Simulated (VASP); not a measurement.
# B16P15 (a cell with a defect) in VASP: a series of runs

Runs on B16P15 (a cell with a defect). Level: PBE. Tasks: single point.

Everything below comes from runs of VASP 6.6.1. Logs are shortened: lines on timing, memory, paths and dates and some standing lists are left out, and cuts for length are marked.

### Step 1. The cell of the first run

The cell holds a defect, 31 atoms: a = 7.878 Å, b = 7.878 Å, c = 7.878 Å, α = 109.47°, β = 109.47°, γ = 109.47°.

### Step 2. Single point, PBE

INCAR

```
SYSTEM = B16P15
ALGO = Normal
EDIFF = 1E-6
ENCUT = 420
GGA = PE
GGA_COMPAT = .FALSE.
ISIF = 2
ISMEAR = 0
LASPH = .TRUE.
LCHARG = .TRUE.
LELF = .TRUE.
LREAL = Auto
LVHAR = .TRUE.
LWAVE = .FALSE.
NBANDS = 82
NELECT = 124.0
NELM = 120
PREC = Accurate
SIGMA = 0.01
```

KPOINTS

```
Automatic mesh
0
Gamma
  1 1 1
  0.25 0.25 0.25
```

POSCAR

```
B16P15
1.0
   -4.5480984000      4.5480984000     -4.5480984000
    4.5480984000      4.5480984000      4.5480984000
    4.5480984000     -4.5480984000     -4.5480984000
B P
16 15
Direct
    0.0000000000      0.0000000000      0.0000000000
    0.0000000000      0.2500000000      0.7500000000
    0.0000000000      0.5000000000      0.5000000000
    0.0000000000      0.7500000000      0.2500000000
    0.2500000000      0.0000000000      0.7500000000
    0.2500000000      0.2500000000      0.5000000000
    0.2500000000      0.5000000000      0.2500000000
    0.2500000000      0.7500000000      0.0000000000
    0.5000000000      0.0000000000      0.5000000000
    0.5000000000      0.2500000000      0.2500000000
    0.5000000000      0.5000000000      0.0000000000
    0.5000000000      0.7500000000      0.7500000000
    0.7500000000      0.0000000000      0.2500000000
    0.7500000000      0.2500000000      0.0000000000
    0.7500000000      0.5000000000      0.7500000000
    0.7500000000      0.7500000000      0.5000000000
    0.0000000000      0.0000000000      0.7500000000
    0.0000000000      0.2500000000      0.5000000000
    0.0000000000      0.5000000000      0.2500000000
    0.0000000000      0.7500000000      0.0000000000
    0.2500000000      0.0000000000      0.5000000000
    0.2500000000      0.2500000000      0.2500000000
    0.2500000000      0.5000000000      0.0000000000
    0.2500000000      0.7500000000      0.7500000000
    0.5000000000      0.0000000000      0.2500000000
    0.5000000000      0.2500000000      0.0000000000
    0.5000000000      0.7500000000      0.5000000000
    0.7500000000      0.0000000000      0.0000000000
    0.7500000000      0.2500000000      0.7500000000
    0.7500000000      0.5000000000      0.5000000000
    0.7500000000      0.7500000000      0.2500000000
```

Potentials or basis: VASP PAW PBE potentials, release 64 (B, P).

Launch:

```sh
$ cat potpaw_PBE.64/B/POTCAR potpaw_PBE.64/P/POTCAR > POTCAR
$ mpirun -np 1 vasp_std > vasp.out
```

OUTCAR:

```text
SYSTEM = B16P15
   EDIFF = 1E-6
   ENCUT = 420
   GGA = PE
   ISIF = 2
   ISMEAR = 0
   LASPH = .TRUE.
   LREAL = Auto
   NELECT = 124.0
   NELM = 120
   PREC = Accurate

 ion  position               nearest neighbor table
   1  0.000  0.000  0.000-  17 1.97  20 1.97  22 1.97  28 1.97
   2  0.000  0.250  0.750-  17 1.97  18 1.97  23 1.97  29 1.97
   3  0.000  0.500  0.500-  18 1.97  19 1.97  24 1.97  30 1.97
   4  0.000  0.750  0.250-  19 1.97  20 1.97  21 1.97  31 1.97
   5  0.250  0.000  0.750-  17 1.97  21 1.97  24 1.97  26 1.97
   6  0.250  0.250  0.500-  18 1.97  21 1.97  22 1.97
   7  0.250  0.500  0.250-  19 1.97  22 1.97  23 1.97  27 1.97
   8  0.250  0.750  0.000-  20 1.97  23 1.97  24 1.97  25 1.97
   9  0.500  0.000  0.500-  21 1.97  25 1.97  27 1.97  29 1.97
  10  0.500  0.250  0.250-  22 1.97  25 1.97  26 1.97  30 1.97
  11  0.500  0.500  0.000-  23 1.97  26 1.97  31 1.97
  12  0.500  0.750  0.750-  24 1.97  27 1.97  28 1.97
  13  0.750  0.000  0.250-  18 1.97  25 1.97  28 1.97  31 1.97
  14  0.750  0.250  0.000-  19 1.97  26 1.97  28 1.97  29 1.97
  15  0.750  0.500  0.750-  20 1.97  29 1.97  30 1.97
  16  0.750  0.750  0.500-  17 1.97  27 1.97  30 1.97  31 1.97
  17  0.000  0.000  0.750-   1 1.97   2 1.97   5 1.97  16 1.97
  18  0.000  0.250  0.500-   2 1.97   3 1.97   6 1.97  13 1.97
  19  0.000  0.500  0.250-   3 1.97   4 1.97   7 1.97  14 1.97
  20  0.000  0.750  0.000-   1 1.97   4 1.97   8 1.97  15 1.97
  21  0.250  0.000  0.500-   4 1.97   5 1.97   6 1.97   9 1.97
[... 8 lines left out ...]
  30  0.750  0.500  0.500-   3 1.97  10 1.97  15 1.97  16 1.97
  31  0.750  0.750  0.250-   4 1.97  11 1.97  13 1.97  16 1.97

  LATTYP: Found a body centered cubic cell.
 ALAT       =     9.0961968000

  Lattice vectors:

 A1 = (  -4.5480984000,   4.5480984000,  -4.5480984000)
 A2 = (   4.5480984000,   4.5480984000,   4.5480984000)
 A3 = (   4.5480984000,  -4.5480984000,  -4.5480984000)

Analysis of symmetry for initial positions (statically):
=====================================================================
 Subroutine PRICEL returns:
 Original cell was already a primitive cell.

 Routine SETGRP: Setting up the symmetry group for a
 body centered cubic supercell.

 Subroutine GETGRP returns: Found 24 space group operations
 (whereof  2 operations were pure point group operations)
 out of a pool of 48 trial point group operations.

The static configuration has the point symmetry C_1h.
 The point group associated with its full space group is T_d .

Analysis of symmetry for dynamics (positions and initial velocities):
=====================================================================
 Subroutine PRICEL returns:
 Original cell was already a primitive cell.

 Routine SETGRP: Setting up the symmetry group for a
 body centered cubic supercell.

 Subroutine GETGRP returns: Found 24 space group operations
 (whereof  2 operations were pure point group operations)
 out of a pool of 48 trial point group operations.

The dynamic configuration has the point symmetry C_1h.
 The point group associated with its full space group is T_d .

 Subroutine INISYM returns: Found 24 space group operations
 (whereof  2 operations are pure point group operations),
 and found     1 'primitive' translations

----------------------------------------------------------------------------------------

                                     Primitive cell

  volume of cell :     376.3133

  direct lattice vectors                    reciprocal lattice vectors
    -4.548098400  4.548098400 -4.548098400     0.000000000  0.109936056 -0.109936056
     4.548098400  4.548098400  4.548098400     0.109936056  0.109936056  0.000000000
     4.548098400 -4.548098400 -4.548098400     0.109936056  0.000000000 -0.109936056

  length of vectors
     7.877537507  7.877537507  7.877537507     0.155473061  0.155473061  0.155473061

  position of ions in fractional coordinates (direct lattice)
     0.000000000  0.000000000  0.000000000
     0.000000000  0.250000000  0.750000000
     0.000000000  0.500000000  0.500000000
     0.000000000  0.750000000  0.250000000
     0.250000000  0.000000000  0.750000000
     0.250000000  0.250000000  0.500000000
[... 23 lines left out ...]
     0.750000000  0.500000000  0.500000000
     0.750000000  0.750000000  0.250000000

  ion indices of the primitive-cell ions
   primitive index   ion index
                 1           1
                 2           2
                 3           3
                 4           4
                 5           5
                 6           6
[... 23 lines left out ...]
                30          30
                31          31

----------------------------------------------------------------------------------------

 KPOINTS: Automatic mesh

Automatic generation of k-mesh.
 Grid dimensions read from file:
 generate k-points for:    1    1    1

 Generating k-lattice:

  Cartesian coordinates                     Fractional coordinates (reciprocal lattice)
     0.000000000  0.109936056 -0.109936056     1.000000000  0.000000000  0.000000000
     0.109936056  0.109936056  0.000000000     0.000000000  1.000000000  0.000000000
     0.109936056  0.000000000 -0.109936056     0.000000000  0.000000000  1.000000000

  Length of vectors
     0.155473061  0.155473061  0.155473061

  Shift w.r.t. Gamma in fractional coordinates (k-lattice)
     0.250000000  0.250000000  0.250000000

 Subroutine IBZKPT returns following result:
 ===========================================

 Found      1 irreducible k-points:

 Following reciprocal coordinates:
            Coordinates               Weight
  0.250000  0.250000  0.250000      2.000000
   k-points           NKPTS =      1   k-points in BZ     NKDIM =      1   number of bands    NBANDS=     82
   number of dos      NEDOS =    301   number of ions     NIONS =     31
   total plane-waves  NPLWV = 157464
   dimension x,y,z NGX =    54 NGY =   54 NGZ =   54
   dimension x,y,z NGXF=   108 NGYF=  108 NGZF=  108
   ions per type =              16  15
   NGX,Y,Z   is equivalent  to a cutoff of  11.40, 11.40, 11.40 a.u.
   NGXF,Y,Z  is equivalent  to a cutoff of  22.79, 22.79, 22.79 a.u.
 SYSTEM =  B16P15
   PREC   = accura    normal or accurate (medium, high low for compatibility)
   ISTART =      0    job   : 0-new  1-cont  2-samecut
   ICHARG =      2    charge: 1-file 2-atom 10-const
   ISPIN  =      1    spin polarized calculation?
   LNONCOLLINEAR =      F non collinear calculations
   LSORBIT =      F    spin-orbit coupling
   LASPH  =      T    aspherical Exc in radial PAW
   ENCUT  =  420.0 eV  30.87 Ry    5.56 a.u.  13.16 13.16 13.16*2*pi/ulx,y,z
   NELM   =    120;   NELMIN=  2; NELMDL= -5     # of ELM steps
   EDIFF  = 0.1E-05   stopping-criterion for ELM
   LREAL  =      T    real-space projection
   EDIFFG = 0.1E-04   stopping-criterion for IOM
   NSW    =      0    number of steps for IOM
   IBRION =     -1    ionic relax: 0-MD 1-quasi-New 2-CG
   NFREE  =      0    steps in history (QN), initial steepest desc. (CG)
   ISIF   =      2    stress and relaxation
   ISYM   =      2    0-nonsym 1-usesym 2-fastsym
   POTIM  = 0.5000    time-step for ionic-motion
   TEBEG  =    0.0;   TEEND  =   0.0 temperature during run
   PSTRESS=    0.0 pullay stress
   NELECT =     124.0000    total number of electrons
   NUPDOWN=      -1.0000    fix difference up-down
   EMIN   =  10.00;   EMAX   =-10.00  energy-range for DOS
   EFERMI =   0.00;   METHOD = LEGACY
   ISMEAR =     0;   SIGMA  =   0.01  broadening in eV -4-tet -1-fermi 0-gaus
   EFERMI_NEDOS =   21; number of points for ismear=-14 and -15
   IALGO  =     38    algorithm
   IMIX   =      4    mixing-type and parameters
     AMIX     =   0.40;   BMIX     =  1.00
     AMIX_MAG =   1.60;   BMIX_MAG =  1.00
  volume/ion in A,a.u.               =      12.14        81.92
  Fermi-wavevector in a.u.,A,eV,Ry     =   1.130747  2.136802 17.396264  1.278589
  Thomas-Fermi vector in A             =   2.267445
   LORBIT       =      0    0 simple, 1 ext, 2 COOP (PROOUT), +10 PAW based schemes
   GGA     = PE    functional components
   LHFCALC =     F    Hartree Fock is set to
   AEXX    =    0.0000 exact exchange contribution
   IVDW    =     0    specifies the selected vdW correction
   LEPSILON=     F    determine dielectric tensor
   LRPA    =     F    only Hartree local field effects (RPA)
 non-spin polarized calculation
 Gauss-broadening in eV      SIGMA  =   0.01
  energy-cutoff  :      420.00
  volume of cell :      376.31
 maximum number of plane-waves:      7416
 NGX is ok and might be reduce to    54
   NGX = 27   NGY = 27   NGZ = 27

 number of electron     123.9999986 magnetization

 Free energy of the ion-electron system (eV)
  ---------------------------------------------------
  ext. energy  EPLUGINS =         0.00000000
  ---------------------------------------------------
  free energy    TOTEN  =      -185.50936420 eV

  energy without entropy =     -185.49393797  energy(sigma->0) =     -185.50165108

 E-fermi :   8.3366     XC(G=0): -10.7237

 val. band max:        5.6842378154   @ k =   0.2500   0.2500   0.2500
 cond. band min:       8.3396068804   @ k =   0.2500   0.2500   0.2500
 fundamental gap:      2.6553690650
 Fermi energy:         8.3365613578

 k-point     1 :       0.2500    0.2500    0.2500
  band No.  band energies     occupation
      1      -7.5139      2.00000
      2      -7.5139      2.00000
      3      -7.5139      2.00000
      4      -6.9743      2.00000
      5      -4.9575      2.00000
      6      -4.9575      2.00000
[... 66 lines left out ...]
     73       9.8143      0.00000
     74       9.8143      0.00000
 [bands above 74 left out]

------------------------ aborting loop because EDIFF is reached ----------------------------------------

  FORCE on cell =-STRESS in cart. coord.  units (eV):
  Direction    XX          YY          ZZ          XY          YZ          ZX
  --------------------------------------------------------------------------------------
  -------------------------------------------------------------------------------------
  Total        6.5113222      6.5113222      6.5113222      0.0000000     -0.0000000     -0.0000000
  in kB       27.7223614     27.7223614     27.7223614      0.0000000     -0.0000000     -0.0000000
  external PRESSURE =      27.7223614 kB  Pullay stress =       0.0000000 kB

 VOLUME and BASIS-vectors are now :
 -----------------------------------------------------------------------------
  energy-cutoff  :      420.00
  volume of cell :      376.31
      direct lattice vectors                 reciprocal lattice vectors
    -4.548098400  4.548098400 -4.548098400     0.000000000  0.109936056 -0.109936056
     4.548098400  4.548098400  4.548098400     0.109936056  0.109936056  0.000000000
     4.548098400 -4.548098400 -4.548098400     0.109936056  0.000000000 -0.109936056

 POSITION                                       TOTAL-FORCE (eV/Angst)
 -----------------------------------------------------------------------------------
      0.00000      0.00000      0.00000         0.016555      0.006398     -0.016555
      4.54810     -2.27405     -2.27405         0.016555     -0.006398      0.016555
      4.54810      0.00000      0.00000         0.016555     -0.016555      0.006398
      4.54810      2.27405      2.27405         0.016555      0.016555     -0.006398
      2.27405     -2.27405     -4.54810        -0.016555     -0.006398     -0.016555
      2.27405      0.00000     -2.27405        -0.708106     -0.708106      0.708106
[... 23 lines left out ...]
      1.13702      3.41107     -3.41107         0.543645     -0.543645     -0.021017
      1.13702      5.68512     -1.13702        -0.543645     -0.021017      0.543645
 -----------------------------------------------------------------------------------
    total drift:                               -0.000014     -0.000014      0.000014

  FREE ENERGIE OF THE ION-ELECTRON SYSTEM (eV)
  ---------------------------------------------------
  free  energy   TOTEN  =      -185.5093642001 eV

  energy  without entropy=     -185.4939379681  energy(sigma->0) =     -185.50165108
```

It took 2.1 min on 1 thread of Intel Xeon 8259CL, shared host; peak memory 0.38 GiB.

What came out:

- Free energy: -185.5094 eV
- Largest force: 1.226 eV/Å

Forces on the atoms (eV/Å):
```
B    0.017  0.006 -0.017
B    0.017 -0.006  0.017
B    0.017 -0.017  0.006
B    0.017  0.017 -0.006
B   -0.017 -0.006 -0.017
B   -0.708 -0.708  0.708
B   -0.017  0.017  0.006
B    0.006 -0.017  0.017
B   -0.006 -0.017 -0.017
B   -0.006  0.017  0.017
B    0.708 -0.708 -0.708
B    0.708  0.708  0.708
B    0.006  0.017 -0.017
B   -0.017 -0.017 -0.006
B   -0.708  0.708 -0.708
B   -0.017  0.006  0.017
P    0.000  0.000  0.000
P   -0.021  0.544 -0.544
P    0.000  0.000  0.000
P   -0.021 -0.544  0.544
P    0.544  0.544  0.021
P    0.544 -0.021 -0.544
P   -0.544  0.544 -0.021
P   -0.544  0.021 -0.544
P    0.000  0.000  0.000
P    0.021  0.544  0.544
P    0.021 -0.544 -0.544
P   -0.544 -0.544  0.021
P    0.544  0.021  0.544
P    0.544 -0.544 -0.021
P   -0.544 -0.021  0.544
```

Caveat: the k points lie up to 0.98 Å⁻¹ apart; the cell carries a net charge on a neutralising background, which shifts energy and pressure; the cell is charged against a uniform background, so pressure and absolute levels hang on convention.

### Step 3. Single point, PBE

INCAR

```
SYSTEM = B16P15
  PREC = Accurate
  ENCUT = 420
  EDIFF = 1E-6
  ISMEAR = 0
  SIGMA = 0.01
  LREAL = Auto
  LASPH = .True.
  NELM = 120
  ALGO = Normal
  ISIF = 2
  LWAVE = .False.
  LCHARG = .True.
  GGA = PE
  LELF = .True.
  LVHAR = .True.
  NBANDS = 82
  NELECT = 122.0
  GGA_COMPAT = .False.
```

KPOINTS is that of step 2.

POSCAR is that of step 2.

Potentials or basis: VASP PAW PBE potentials, release 64 (B, P).

Launch:

```sh
$ cat potpaw_PBE.64/B/POTCAR potpaw_PBE.64/P/POTCAR > POTCAR
$ mpirun -np 1 vasp_std > vasp.out
```

It took 2.2 min on 1 thread of Intel Xeon 8259CL, shared host; peak memory 0.38 GiB.

The run converged. Its results:

```yaml
Free_energy: -201.8674 eV
Largest_force: 1.227 eV/Å
```

Forces on the atoms (eV/Å):
```
B   -0.026 -0.240  0.026
B   -0.026  0.240 -0.026
B   -0.026  0.026 -0.240
B   -0.026 -0.026  0.240
B    0.026  0.240  0.026
B   -0.708 -0.708  0.708
B    0.026 -0.026 -0.240
B   -0.240  0.026 -0.026
B    0.240  0.026  0.026
B    0.240 -0.026 -0.026
B    0.708 -0.708 -0.708
B    0.708  0.708  0.708
B   -0.240 -0.026  0.026
B    0.026  0.026  0.240
B   -0.708  0.708 -0.708
B    0.026 -0.240 -0.026
P    0.000  0.000  0.000
P    0.479  0.464 -0.464
P    0.000  0.000  0.000
P    0.479 -0.464  0.464
P    0.464  0.464 -0.479
P    0.464  0.479 -0.464
P   -0.464  0.464  0.479
P   -0.464 -0.479 -0.464
P    0.000  0.000  0.000
P   -0.479  0.464  0.464
P   -0.479 -0.464 -0.464
P   -0.464 -0.464 -0.479
P    0.464 -0.479  0.464
P    0.464 -0.464  0.479
P   -0.464  0.479  0.464
```

Levels at points of the mesh, in eV from the Fermi level:
```csv
k point,band 58,band 59,band 60,band 61,band 62,band 63,band 64,band 65
"(0.25, 0.25, 0.25)",-0.09,-0.09,-0.09,-0.09,2.17,2.17,2.17,3.58
```

Caveat: the k points lie up to 0.98 Å⁻¹ apart; the cell carries a net charge on a neutralising background, which shifts energy and pressure; the cell is charged against a uniform background, so pressure and absolute levels hang on convention.

[end of part 1 of 2]
